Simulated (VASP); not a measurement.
# PtS (Cooperite) (P4_2/mmc) in VASP: single point with LDA

Aim: the single point of PtS (Cooperite) with LDA.

All numbers are computed with VASP 6.6.1; they aren't measurements. Logs are shortened: lines on timing, memory, paths and dates and some standing lists are left out, and cuts for length are marked.

### Step 1. The crystal as given

Symmetry: P4_2/mmc, No. 131, tetragonal system. The conventional cell has a = 3.470 Å, b = 3.470 Å, c = 6.100 Å, α = 90.00°, β = 90.00°, γ = 90.00°. Around Pt (site symmetry mmm) lie 4 S at 2.31 Å. Around S (site symmetry -4m2) lie 4 Pt at 2.31 Å.

### Step 2. Single point, LDA

INCAR

```
SYSTEM = PtS
PREC = Accurate
ENCUT = 520
EDIFF = 1E-7
ISMEAR = 0
SIGMA = 0.01
LREAL = .False.
LASPH = .True.
NELM = 80
ALGO = Normal
ISIF = 2
LWAVE = .False.
LCHARG = .True.
GGA = CA
LELF = .True.
LVHAR = .True.
NBANDS = 24
LUSENCCL = .False.
```

KPOINTS

```
regular mesh
0
Gamma
  6 6 4
  0 0 0
```

POSCAR

```
PtS
1.0
    3.4700000000      0.0000000000      0.0000000000
    0.0000000000      3.4700000000      0.0000000000
    0.0000000000      0.0000000000      6.1000000000
Pt S
2 2
Direct
    0.0000000000      0.5000000000      0.0000000000
    0.5000000000      0.0000000000      0.5000000000
    0.0000000000      0.0000000000      0.2500000000
    0.0000000000      0.0000000000      0.7500000000
```

Potentials or basis: VASP PAW LDA potentials, release 64 (Pt, S).

Launch:

```sh
$ cat potpaw_LDA.64/Pt/POTCAR potpaw_LDA.64/S/POTCAR > POTCAR
$ mpirun -np 1 vasp_std > vasp.out
```

OUTCAR:

```text
SYSTEM = PtS
   PREC = Accurate
   ENCUT = 520
   EDIFF = 1E-7
   ISMEAR = 0
   LREAL = .False.
   LASPH = .True.
   NELM = 80
   ISIF = 2
   GGA = CA

 ion  position               nearest neighbor table
   1  0.000  0.500  0.000-   3 2.31   4 2.31   3 2.31   4 2.31
   2  0.500  0.000  0.500-   3 2.31   4 2.31   3 2.31   4 2.31
   3  0.000  0.000  0.250-   1 2.31   2 2.31   1 2.31   2 2.31
   4  0.000  0.000  0.750-   1 2.31   2 2.31   1 2.31   2 2.31

  LATTYP: Found a simple tetragonal cell.
 ALAT       =     3.4700000000
 C/A-ratio  =     1.7579250720

  Lattice vectors:

 A1 = (   3.4700000000,   0.0000000000,   0.0000000000)
 A2 = (   0.0000000000,   3.4700000000,   0.0000000000)
 A3 = (   0.0000000000,   0.0000000000,   6.1000000000)

Analysis of symmetry for initial positions (statically):
=====================================================================
 Subroutine PRICEL returns:
 Original cell was already a primitive cell.

 Routine SETGRP: Setting up the symmetry group for a
 simple tetragonal supercell.

 Subroutine GETGRP returns: Found 16 space group operations
 (whereof  8 operations were pure point group operations)
 out of a pool of 16 trial point group operations.

The static configuration has the point symmetry D_2h.
 The point group associated with its full space group is D_4h.

Analysis of symmetry for dynamics (positions and initial velocities):
=====================================================================
 Subroutine PRICEL returns:
 Original cell was already a primitive cell.

 Routine SETGRP: Setting up the symmetry group for a
 simple tetragonal supercell.

 Subroutine GETGRP returns: Found 16 space group operations
 (whereof  8 operations were pure point group operations)
 out of a pool of 16 trial point group operations.

The dynamic configuration has the point symmetry D_2h.
 The point group associated with its full space group is D_4h.

 Subroutine INISYM returns: Found 16 space group operations
 (whereof  8 operations are pure point group operations),
 and found     1 'primitive' translations

----------------------------------------------------------------------------------------

                                     Primitive cell

  volume of cell :      73.4495

  direct lattice vectors                    reciprocal lattice vectors
     3.470000000  0.000000000  0.000000000     0.288184438  0.000000000  0.000000000
     0.000000000  3.470000000  0.000000000     0.000000000  0.288184438  0.000000000
     0.000000000  0.000000000  6.100000000     0.000000000  0.000000000  0.163934426

  length of vectors
     3.470000000  3.470000000  6.100000000     0.288184438  0.288184438  0.163934426

  position of ions in fractional coordinates (direct lattice)
     0.000000000  0.500000000  0.000000000
     0.500000000  0.000000000  0.500000000
     0.000000000  0.000000000  0.250000000
     0.000000000  0.000000000  0.750000000

  ion indices of the primitive-cell ions
   primitive index   ion index
                 1           1
                 2           2
                 3           3
                 4           4

----------------------------------------------------------------------------------------

 KPOINTS: regular mesh

Automatic generation of k-mesh.
 Grid dimensions read from file:
 generate k-points for:    6    6    4

 Generating k-lattice:

  Cartesian coordinates                     Fractional coordinates (reciprocal lattice)
     0.048030740  0.000000000  0.000000000     0.166666667  0.000000000  0.000000000
     0.000000000  0.048030740  0.000000000     0.000000000  0.166666667  0.000000000
     0.000000000  0.000000000  0.040983607     0.000000000  0.000000000  0.250000000

  Length of vectors
     0.048030740  0.048030740  0.040983607

  Shift w.r.t. Gamma in fractional coordinates (k-lattice)
     0.000000000  0.000000000  0.000000000

 Subroutine IBZKPT returns following result:
 ===========================================

 Found     30 irreducible k-points:

 Following reciprocal coordinates:
            Coordinates               Weight
  0.000000  0.000000  0.000000      1.000000
  0.166667  0.000000  0.000000      4.000000
  0.333333  0.000000  0.000000      4.000000
  0.500000  0.000000  0.000000      2.000000
  0.166667  0.166667  0.000000      4.000000
  0.333333  0.166667  0.000000      8.000000
[... 16 lines left out ...]
  0.333333  0.000000  0.500000      4.000000
  0.500000  0.000000  0.500000      2.000000
 [... further k-points ...]
   k-points           NKPTS =     30   k-points in BZ     NKDIM =     30   number of bands    NBANDS=     24
   number of dos      NEDOS =    301   number of ions     NIONS =      4
   total plane-waves  NPLWV =  37632
   dimension x,y,z NGX =    28 NGY =   28 NGZ =   48
   dimension x,y,z NGXF=    56 NGYF=   56 NGZF=   96
   ions per type =               2   2
   NGX,Y,Z   is equivalent  to a cutoff of  13.41, 13.41, 13.08 a.u.
   NGXF,Y,Z  is equivalent  to a cutoff of  26.83, 26.83, 26.16 a.u.
 SYSTEM =  PtS
   PREC   = accura    normal or accurate (medium, high low for compatibility)
   ISTART =      0    job   : 0-new  1-cont  2-samecut
   ICHARG =      2    charge: 1-file 2-atom 10-const
   ISPIN  =      1    spin polarized calculation?
   LNONCOLLINEAR =      F non collinear calculations
   LSORBIT =      F    spin-orbit coupling
   LASPH  =      T    aspherical Exc in radial PAW
   ENCUT  =  520.0 eV  38.22 Ry    6.18 a.u.   6.45  6.45 11.34*2*pi/ulx,y,z
   NELM   =     80;   NELMIN=  2; NELMDL= -5     # of ELM steps
   EDIFF  = 0.1E-06   stopping-criterion for ELM
   LREAL  =      F    real-space projection
   EDIFFG = 0.1E-05   stopping-criterion for IOM
   NSW    =      0    number of steps for IOM
   IBRION =     -1    ionic relax: 0-MD 1-quasi-New 2-CG
   NFREE  =      0    steps in history (QN), initial steepest desc. (CG)
   ISIF   =      2    stress and relaxation
   ISYM   =      2    0-nonsym 1-usesym 2-fastsym
   POTIM  = 0.5000    time-step for ionic-motion
   TEBEG  =    0.0;   TEEND  =   0.0 temperature during run
   PSTRESS=    0.0 pullay stress
   NELECT =      32.0000    total number of electrons
   NUPDOWN=      -1.0000    fix difference up-down
   EMIN   =  10.00;   EMAX   =-10.00  energy-range for DOS
   EFERMI =   0.00;   METHOD = LEGACY
   ISMEAR =     0;   SIGMA  =   0.01  broadening in eV -4-tet -1-fermi 0-gaus
   EFERMI_NEDOS =   21; number of points for ismear=-14 and -15
   IALGO  =     38    algorithm
   IMIX   =      4    mixing-type and parameters
     AMIX     =   0.40;   BMIX     =  1.00
     AMIX_MAG =   1.60;   BMIX_MAG =  1.00
  volume/ion in A,a.u.               =      18.36       123.92
  Fermi-wavevector in a.u.,A,eV,Ry     =   1.241067  2.345277 20.956337  1.540247
  Thomas-Fermi vector in A             =   2.375481
   LORBIT       =      0    0 simple, 1 ext, 2 COOP (PROOUT), +10 PAW based schemes
   GGA     = CA    functional components
   LHFCALC =     F    Hartree Fock is set to
   AEXX    =    0.0000 exact exchange contribution
   IVDW    =     0    specifies the selected vdW correction
   LEPSILON=     F    determine dielectric tensor
   LRPA    =     F    only Hartree local field effects (RPA)
 non-spin polarized calculation
 Gauss-broadening in eV      SIGMA  =   0.01
  energy-cutoff  :      520.00
  volume of cell :       73.45
 maximum number of plane-waves:      1999
 NGX is ok and might be reduce to    28
   NGX = 13   NGY = 13   NGZ = 23

 number of electron      32.0000003 magnetization

 Free energy of the ion-electron system (eV)
  ---------------------------------------------------
  ext. energy  EPLUGINS =         0.00000000
  ---------------------------------------------------
  free energy    TOTEN  =       -26.19703164 eV

  energy without entropy =      -26.19703164  energy(sigma->0) =      -26.19703164

 E-fermi :   6.8873     XC(G=0): -11.2377

 val. band max:        6.7725761282   @ k =   0.5000   0.5000   0.0000
 cond. band min:       7.1376139723   @ k =   0.5000   0.5000   0.0000
 fundamental gap:      0.3650378440
 Fermi energy:         6.8873380944

 k-point     1 :       0.0000    0.0000    0.0000
  band No.  band energies     occupation
      1      -8.7033      2.00000
      2      -6.4917      2.00000
      3      -2.2092      2.00000
      4       0.3615      2.00000
      5       0.3615      2.00000
      6       2.3396      2.00000
[... 16 lines left out ...]
     23      14.3895      0.00000
     24      14.3895      0.00000

 k-point     2 :       0.1667    0.0000    0.0000
  band No.  band energies     occupation
      1      -8.5017      2.00000
      2      -6.5533      2.00000
      3      -1.9341      2.00000
      4       0.4201      2.00000
      5       0.4635      2.00000
      6       1.8476      2.00000
[... 16 lines left out ...]
     23      14.8514      0.00000
     24      15.0160      0.00000

 k-point     3 :       0.3333    0.0000    0.0000
  band No.  band energies     occupation
      1      -8.0493      2.00000
      2      -6.6766      2.00000
      3      -1.2782      2.00000
      4       0.3494      2.00000
      5       0.5422      2.00000
      6       0.8707      2.00000
[... 16 lines left out ...]
     23      15.6665      0.00000
     24      16.5891      0.00000
[... 514 lines left out ...]
 k-point    23 :       0.3333    0.0000    0.5000
  band No.  band energies     occupation
      1      -7.8255      2.00000
      2      -7.0400      2.00000
      3      -0.7795      2.00000
      4       0.2634      2.00000
      5       0.4044      2.00000
      6       1.5397      2.00000
[... 16 lines left out ...]
     23      15.9996      0.00000
     24      16.0142      0.00000

 k-point    24 :       0.5000    0.0000    0.5000
  band No.  band energies     occupation
      1      -7.8194      2.00000
      2      -6.6924      2.00000
      3      -0.8116      2.00000
      4      -0.4809      2.00000
      5       0.3941      2.00000
      6       1.5089      2.00000
[... 16 lines left out ...]
     23      15.1508      0.00000
     24      15.4472      0.00000

 [... further k-points ...]

------------------------ aborting loop because EDIFF is reached ----------------------------------------

  FORCE on cell =-STRESS in cart. coord.  units (eV):
  Direction    XX          YY          ZZ          XY          YZ          ZX
  --------------------------------------------------------------------------------------
  -------------------------------------------------------------------------------------
  Total       -1.3407941     -1.3407941     -2.1045644      0.0000000      0.0000000      0.0000000
  in kB      -29.2471717    -29.2471717    -45.9075391      0.0000000      0.0000000      0.0000000
  external PRESSURE =     -34.8006275 kB  Pullay stress =       0.0000000 kB

 VOLUME and BASIS-vectors are now :
 -----------------------------------------------------------------------------
  energy-cutoff  :      520.00
  volume of cell :       73.45
      direct lattice vectors                 reciprocal lattice vectors
     3.470000000  0.000000000  0.000000000     0.288184438  0.000000000  0.000000000
     0.000000000  3.470000000  0.000000000     0.000000000  0.288184438  0.000000000
     0.000000000  0.000000000  6.100000000     0.000000000  0.000000000  0.163934426

 POSITION                                       TOTAL-FORCE (eV/Angst)
 -----------------------------------------------------------------------------------
      0.00000      1.73500      0.00000         0.000000      0.000000     -0.000000
      1.73500      0.00000      3.05000         0.000000      0.000000     -0.000000
      0.00000      0.00000      1.52500         0.000000      0.000000      0.000000
      0.00000      0.00000      4.57500        -0.000000     -0.000000     -0.000000
 -----------------------------------------------------------------------------------
    total drift:                                0.000000      0.000000      0.000000

  FREE ENERGIE OF THE ION-ELECTRON SYSTEM (eV)
  ---------------------------------------------------
  free  energy   TOTEN  =       -26.1970316390 eV

  energy  without entropy=      -26.1970316390  energy(sigma->0) =      -26.19703164
```

It took 55 s on 1 × NVIDIA H100 80GB with 1 thread of AMD EPYC 7R13 (Zen 3), shared host; peak memory 1.3 GiB.

What came out:

```
Free energy            : -26.1970 eV
Pressure               : -3.5 GPa
Band gap on the k mesh : 0.37 eV, direct
```

Stress tensor (GPa, compression positive):
```
-2.92  0.00  0.00
 0.00 -2.92  0.00
 0.00  0.00 -4.59
```

Caveat: spin-orbit coupling is left out, which moves the levels of the heavy elements. A k mesh can miss the band edges.
